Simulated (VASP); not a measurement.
# CuAgO2 (P-1) in VASP: single point with r2SCAN

Aim: the single point of CuAgO2 with r2SCAN.

Program: VASP 6.6.1. These are calculated values, not measurements. Logs are shortened: lines on timing, memory, paths and dates and some standing lists are left out, and cuts for length are marked.

## (1) The cell of the first run

The typed cell holds 8 atoms: a = 7.078 Å, b = 3.026 Å, c = 5.695 Å, α = 86.82°, β = 124.73°, γ = 62.71°.

## (2) Single point, r2SCAN

File POSCAR:

```
CuAgO2
1.0
   -4.3203324644     -1.3682316759      5.4363981727
   -2.6966841808      1.3728783742      0.0086517732
   -1.0718095713     -1.3748724382     -5.4220357694
O Ag Cu
4 2 2
Direct
    0.7654200214      0.8286562436      0.0644626931
    0.2654200214      0.8286562436      0.5644626931
    0.7345799786      0.1713437564      0.4355373069
    0.2345799786      0.1713437564      0.9355373069
    0.0000000000      0.0000000000      0.0000000000
    0.5000000000      0.0000000000      0.5000000000
    0.0000000000      0.5000000000      0.5000000000
    0.5000000000      0.5000000000      0.0000000000
```

File INCAR.step1:

```
  ALGO = Normal
  EDIFF = 1E-4
  ENCUT = 520
  GGA = PE
  ISMEAR = -1
  LASPH = T
  LCHARG = F
  LREAL = F
  LWAVE = T
  NBANDS = 44
  NELM = 100
  PREC = Accurate
  SIGMA = 0.1
```

File INCAR.step2:

```
  ALGO = Normal
  EDIFF = 1E-6
  ENCUT = 520
  ISIF = 2
  ISMEAR = -1
  ISTART = 1
  LASPH = T
  LCHARG = F
  LMIXTAU = T
  LREAL = F
  LWAVE = F
  METAGGA = R2SCAN
  NBANDS = 44
  NELM = 100
  PREC = Accurate
  SIGMA = 0.1
```

File KPOINTS:

```
k-points
0
Gamma
  4 7 4
```

Potentials or basis: VASP PAW PBE potentials, release 64 (O, Ag, Cu).

The run is started by

```bash
> cat potpaw_PBE.64/O/POTCAR potpaw_PBE.64/Ag/POTCAR potpaw_PBE.64/Cu/POTCAR > POTCAR
> cp INCAR.step1 INCAR
> mpirun -np 1 vasp_std > vasp.out
> cp INCAR.step2 INCAR
> mpirun -np 1 vasp_std > vasp.out
```

OUTCAR:

```text
EDIFF = 1E-6
   ENCUT = 520
   ISIF = 2
   ISMEAR = -1
   ISTART = 1
   LASPH = T
   LREAL = F
   METAGGA = R2SCAN
   NELM = 100
   PREC = Accurate

 ion  position               nearest neighbor table
   1  0.765  0.829  0.064-   7 1.85   8 1.85   5 2.15   8 2.37   5 2.48   6 2.48
   2  0.265  0.829  0.564-   8 1.85   7 1.85   6 2.15   7 2.37   6 2.48   5 2.48
   3  0.735  0.171  0.436-   8 1.85   7 1.85   6 2.15   7 2.37   6 2.48   5 2.48
   4  0.235  0.171  0.936-   7 1.85   8 1.85   5 2.15   8 2.37   5 2.48   6 2.48
   5  0.000  0.000  0.000-   1 2.15   4 2.15   1 2.48   4 2.48   3 2.48   2 2.48   6 2.74   6 2.74
                             6 3.02   6 3.02   8 3.15   8 3.15   7 3.15   7 3.15
   6  0.500  0.000  0.500-   2 2.15   3 2.15   2 2.48   3 2.48   4 2.48   1 2.48   5 2.74   5 2.74
                             5 3.02   5 3.02   7 3.15   7 3.15   8 3.15   8 3.15
   7  0.000  0.500  0.500-   1 1.85   4 1.85   3 1.85   2 1.85   2 2.37   3 2.37   8 2.74   8 2.74
                             6 3.15   6 3.15   5 3.15   5 3.15
   8  0.500  0.500  0.000-   2 1.85   3 1.85   4 1.85   1 1.85   4 2.37   1 2.37   7 2.74   7 2.74
                             5 3.15   5 3.15   6 3.15   6 3.15

  LATTYP: Found a triclinic cell.
 ALAT       =     3.0260494799
 B/A-ratio  =     2.9351277374
 C/A-ratio  =     1.8138704684
 COS(alpha) =     0.0010281777
 COS(beta)  =     0.4538872491
 COS(gamma) =     0.7060401930

  Lattice vectors:

 A1 = (  -2.6966841808,   1.3728783742,   0.0086517732)
 A2 = (  -7.0170166452,   0.0046466983,   5.4450499459)
 A3 = (  -0.0012263259,   5.4888608625,   0.0029411431)

Analysis of symmetry for initial positions (statically):
=====================================================================
 Subroutine PRICEL returns following result:

  Warning from LATTYP: Got some problem with cell dimensions!
  Tried to take original basis but could not verify dimensions!
  LATTYP: Found a triclinic cell.
 ALAT       =     4.9200444615
 B/A-ratio  =     0.5578061164
 C/A-ratio  =     1.3406237997
 COS(alpha) =     0.0006144401
 COS(beta)  =     0.3123082649
 COS(gamma) =     0.8364510820

  Lattice vectors:

 A1 = (   2.6954578549,   4.1159824883,  -0.0057106301)
 A2 = (  -0.0006131630,   2.7444304312,   0.0014705715)
 A3 = (   3.7684937521,   0.0019940640,   5.4133839962)

   2 primitive cells build up your supercell.

 Routine SETGRP: Setting up the symmetry group for a
 triclinic supercell.

 Subroutine GETGRP returns: Found  2 space group operations
 (whereof  2 operations were pure point group operations)
 out of a pool of  2 trial point group operations.

The static configuration has the point symmetry S_2 .

Analysis of symmetry for dynamics (positions and initial velocities):
=====================================================================
 Subroutine PRICEL returns following result:

  Warning from LATTYP: Got some problem with cell dimensions!
  Tried to take original basis but could not verify dimensions!
  LATTYP: Found a triclinic cell.
 ALAT       =     4.9200444615
 B/A-ratio  =     0.5578061164
 C/A-ratio  =     1.3406237997
 COS(alpha) =     0.0006144401
 COS(beta)  =     0.3123082649
 COS(gamma) =     0.8364510820

  Lattice vectors:

 A1 = (   2.6954578549,   4.1159824883,  -0.0057106301)
 A2 = (  -0.0006131630,   2.7444304312,   0.0014705715)
 A3 = (   3.7684937521,   0.0019940640,   5.4133839962)

   2 primitive cells build up your supercell.

 Routine SETGRP: Setting up the symmetry group for a
 triclinic supercell.

 Subroutine GETGRP returns: Found  2 space group operations
 (whereof  2 operations were pure point group operations)
 out of a pool of  2 trial point group operations.

The dynamic configuration has the point symmetry S_2 .

 Subroutine INISYM returns: Found  2 space group operations
 (whereof  2 operations are pure point group operations),
 and found     2 'primitive' translations

----------------------------------------------------------------------------------------

                                     Primitive cell

  volume of cell :      40.1410

  direct lattice vectors                    reciprocal lattice vectors
     2.695457855  4.115982488 -0.005710630     0.370111536  0.000220750 -0.257650936
    -0.000613163  2.744430431  0.001470572    -0.555078265  0.364043330  0.386280199
     3.768493752  0.001994064  5.413383996     0.000541224 -0.000098661  0.184350602

  length of vectors
     4.920044461  2.744430894  6.595928701     0.450961864  0.768018111  0.184351423

  position of ions in fractional coordinates (direct lattice)
     0.939546385  0.590067187  0.700957328
     0.060453615  0.409932813  0.299042672
     0.000000000  0.000000000  0.000000000
     0.000000000  0.000000000  0.500000000

  ion indices of the primitive-cell ions
   primitive index   ion index
                 1           1
                 2           3
                 3           5
                 4           8

----------------------------------------------------------------------------------------

 KPOINTS: k-points

Automatic generation of k-mesh.
 Grid dimensions read from file:
 generate k-points for:    4    7    4

 Generating k-lattice:

  Cartesian coordinates                     Fractional coordinates (reciprocal lattice)
    -0.023143101 -0.045560604  0.016127709     0.250000000 -0.000000000  0.000000000
    -0.026501136  0.052051820 -0.007960191    -0.000000000  0.142857143 -0.000000000
    -0.023278407 -0.045535938 -0.029959941    -0.000000000 -0.000000000  0.250000000

  Length of vectors
     0.053586143  0.058949698  0.059270600

  Shift w.r.t. Gamma in fractional coordinates (k-lattice)
     0.000000000  0.000000000  0.000000000

 Subroutine IBZKPT returns following result:
 ===========================================

 Found     58 irreducible k-points:

 Following reciprocal coordinates:
            Coordinates               Weight
  0.000000  0.000000  0.000000      1.000000
  0.250000  0.000000  0.000000      2.000000
  0.500000  0.000000  0.000000      1.000000
  0.000000  0.142857 -0.000000      2.000000
  0.250000  0.142857 -0.000000      2.000000
  0.500000  0.142857  0.000000      2.000000
[... 16 lines left out ...]
 -0.250000  0.142857  0.250000      2.000000
  0.000000  0.285714  0.250000      2.000000
 [... further k-points ...]
   k-points           NKPTS =     58   k-points in BZ     NKDIM =     58   number of bands    NBANDS=     44
   number of dos      NEDOS =    301   number of ions     NIONS =      8
   total plane-waves  NPLWV =  54432
   dimension x,y,z NGX =    54 NGY =   24 NGZ =   42
   dimension x,y,z NGXF=   108 NGYF=   48 NGZF=   84
   ions per type =               4   2   2
   NGX,Y,Z   is equivalent  to a cutoff of  12.68, 13.19, 12.26 a.u.
   NGXF,Y,Z  is equivalent  to a cutoff of  25.37, 26.37, 24.52 a.u.
 SYSTEM =  unknown system
   PREC   = accura    normal or accurate (medium, high low for compatibility)
   ISTART =      1    job   : 0-new  1-cont  2-samecut
   ICHARG =      0    charge: 1-file 2-atom 10-const
   ISPIN  =      1    spin polarized calculation?
   LNONCOLLINEAR =      F non collinear calculations
   LSORBIT =      F    spin-orbit coupling
   LASPH  =      T    aspherical Exc in radial PAW
   ENCUT  =  520.0 eV  38.22 Ry    6.18 a.u.  13.16  5.63 10.59*2*pi/ulx,y,z
   NELM   =    100;   NELMIN=  2; NELMDL=  0     # of ELM steps
   EDIFF  = 0.1E-05   stopping-criterion for ELM
   LREAL  =      F    real-space projection
   EDIFFG = 0.1E-04   stopping-criterion for IOM
   NSW    =      0    number of steps for IOM
   IBRION =     -1    ionic relax: 0-MD 1-quasi-New 2-CG
   NFREE  =      0    steps in history (QN), initial steepest desc. (CG)
   ISIF   =      2    stress and relaxation
   ISYM   =      2    0-nonsym 1-usesym 2-fastsym
   POTIM  = 0.5000    time-step for ionic-motion
   TEBEG  =    0.0;   TEEND  =   0.0 temperature during run
   PSTRESS=    0.0 pullay stress
   NELECT =      68.0000    total number of electrons
   NUPDOWN=      -1.0000    fix difference up-down
   EMIN   =  10.00;   EMAX   =-10.00  energy-range for DOS
   EFERMI =   0.00;   METHOD = LEGACY
   ISMEAR =    -1;   SIGMA  =   0.10  broadening in eV -4-tet -1-fermi 0-gaus
   EFERMI_NEDOS =   21; number of points for ismear=-14 and -15
   IALGO  =     38    algorithm
   IMIX   =      4    mixing-type and parameters
     AMIX     =   0.40;   BMIX     =  1.00
     AMIX_MAG =   1.60;   BMIX_MAG =  1.00
  volume/ion in A,a.u.               =      10.04        67.72
  Fermi-wavevector in a.u.,A,eV,Ry     =   1.548953  2.927097 32.643868  2.399257
  Thomas-Fermi vector in A             =   2.653830
   LORBIT       =      0    0 simple, 1 ext, 2 COOP (PROOUT), +10 PAW based schemes
   METAGGA = R2SCAN    functional components
   LHFCALC =     F    Hartree Fock is set to
   AEXX    =    0.0000 exact exchange contribution
   IVDW    =     0    specifies the selected vdW correction
   LEPSILON=     F    determine dielectric tensor
   LRPA    =     F    only Hartree local field effects (RPA)
 non-spin polarized calculation
  energy-cutoff  :      520.00
  volume of cell :       80.28
 maximum number of plane-waves:      2178
 NGX is ok and might be reduce to    54
   NGX = 27   NGY = 11   NGZ = 21

 number of electron      67.9999987 magnetization

 Free energy of the ion-electron system (eV)
  ---------------------------------------------------
  ext. energy  EPLUGINS =         0.00000000
  ---------------------------------------------------
  free energy    TOTEN  =       -91.38476447 eV

  energy without entropy =      -91.30166014  energy(sigma->0) =      -91.34321231

 E-fermi :   7.2282     XC(G=0): -13.3824

 val. band max:        7.1967628851   @ k =  -0.2500  -0.0000   0.2500
 cond. band min:       7.2662723542   @ k =   0.5000   0.4286   0.2500
 fundamental gap:      0.0695094692
 Fermi energy:         7.2281582612

 k-point     1 :       0.0000    0.0000    0.0000
  band No.  band energies     occupation
      1     -13.9914      2.00000
      2     -12.5756      2.00000
      3     -12.5728      2.00000
      4     -12.4159      2.00000
      5      -1.1648      2.00000
      6      -0.9471      2.00000
[... 36 lines left out ...]
     43      18.9830      0.00000
     44      21.0491      0.00000
[... 1040 lines left out ...]
      4     -12.3590      2.00000
      5      -0.2678      2.00000
      6       0.0363      2.00000
[... 36 lines left out ...]
     43      18.1386      0.00000
     44      18.6097      0.00000

 [... further k-points ...]

------------------------ aborting loop because EDIFF is reached ----------------------------------------

  FORCE on cell =-STRESS in cart. coord.  units (eV):
  Direction    XX          YY          ZZ          XY          YZ          ZX
  --------------------------------------------------------------------------------------
  -------------------------------------------------------------------------------------
  Total       10.0447240     11.2051115     10.4978179      0.0032652     -0.0009951      0.4307128
  in kB      200.4611612    223.6188526    209.5034935      0.0651628     -0.0198599      8.5956763
  external PRESSURE =     211.1945024 kB  Pullay stress =       0.0000000 kB

 VOLUME and BASIS-vectors are now :
 -----------------------------------------------------------------------------
  energy-cutoff  :      520.00
  volume of cell :       80.28
      direct lattice vectors                 reciprocal lattice vectors
    -4.320332464 -1.368231676  5.436398173    -0.092572404 -0.182242415  0.064510836
    -2.696684181  1.372878374  0.008651773    -0.185507952  0.364362741 -0.055721339
    -1.071809571 -1.374872438 -5.422035769    -0.093113628 -0.182143754 -0.119839766

 POSITION                                       TOTAL-FORCE (eV/Angst)
 -----------------------------------------------------------------------------------
     -5.61058      0.00174      3.81878         0.082989      0.000345      0.181880
     -3.98632     -0.00158     -1.61044         0.082989      0.000345      0.181880
     -4.10250     -1.36865      1.63345        -0.082989     -0.000345     -0.181880
     -2.47824     -1.37197     -3.79576        -0.082989     -0.000345     -0.181880
      0.00000      0.00000      0.00000         0.000000     -0.000000     -0.000000
     -2.69607     -1.37155      0.00718         0.000000      0.000000     -0.000000
     -1.88425     -0.00100     -2.70669         0.000000     -0.000000     -0.000000
     -3.50851      0.00232      2.72252         0.000000      0.000000     -0.000000
 -----------------------------------------------------------------------------------
    total drift:                               -0.000000      0.000000     -0.000000

  FREE ENERGIE OF THE ION-ELECTRON SYSTEM (eV)
  ---------------------------------------------------
  free  energy   TOTEN  =       -91.3847644699 eV

  energy  without entropy=      -91.3016601433  energy(sigma->0) =      -91.34321231
```

Run time: 14 min. Hardware: 1 thread of Intel Xeon Platinum 8488C (Sapphire Rapids), shared host; peak memory 0.35 GiB.

Results:

* Free energy: -91.3848 eV
* Pressure: 21.1 GPa
* Largest force: 0.200 eV/Å
* Band gap on the k mesh: zero (bands 34 and 35 overlap by 0.35 eV)

Forces on the atoms (eV/Å):
```
O    0.083  0.000  0.182
O    0.083  0.000  0.182
O   -0.083  0.000 -0.182
O   -0.083  0.000 -0.182
Ag   0.000  0.000  0.000
Ag   0.000  0.000  0.000
Cu   0.000  0.000  0.000
Cu   0.000  0.000  0.000
```

Caveat: the cell stands under pressure; the PAW data sets were made with another functional, which shifts forces and pressure a little; semilocal functionals often make such compounds metallic where correlation or magnetic order opens a gap, which also shifts bond lengths.
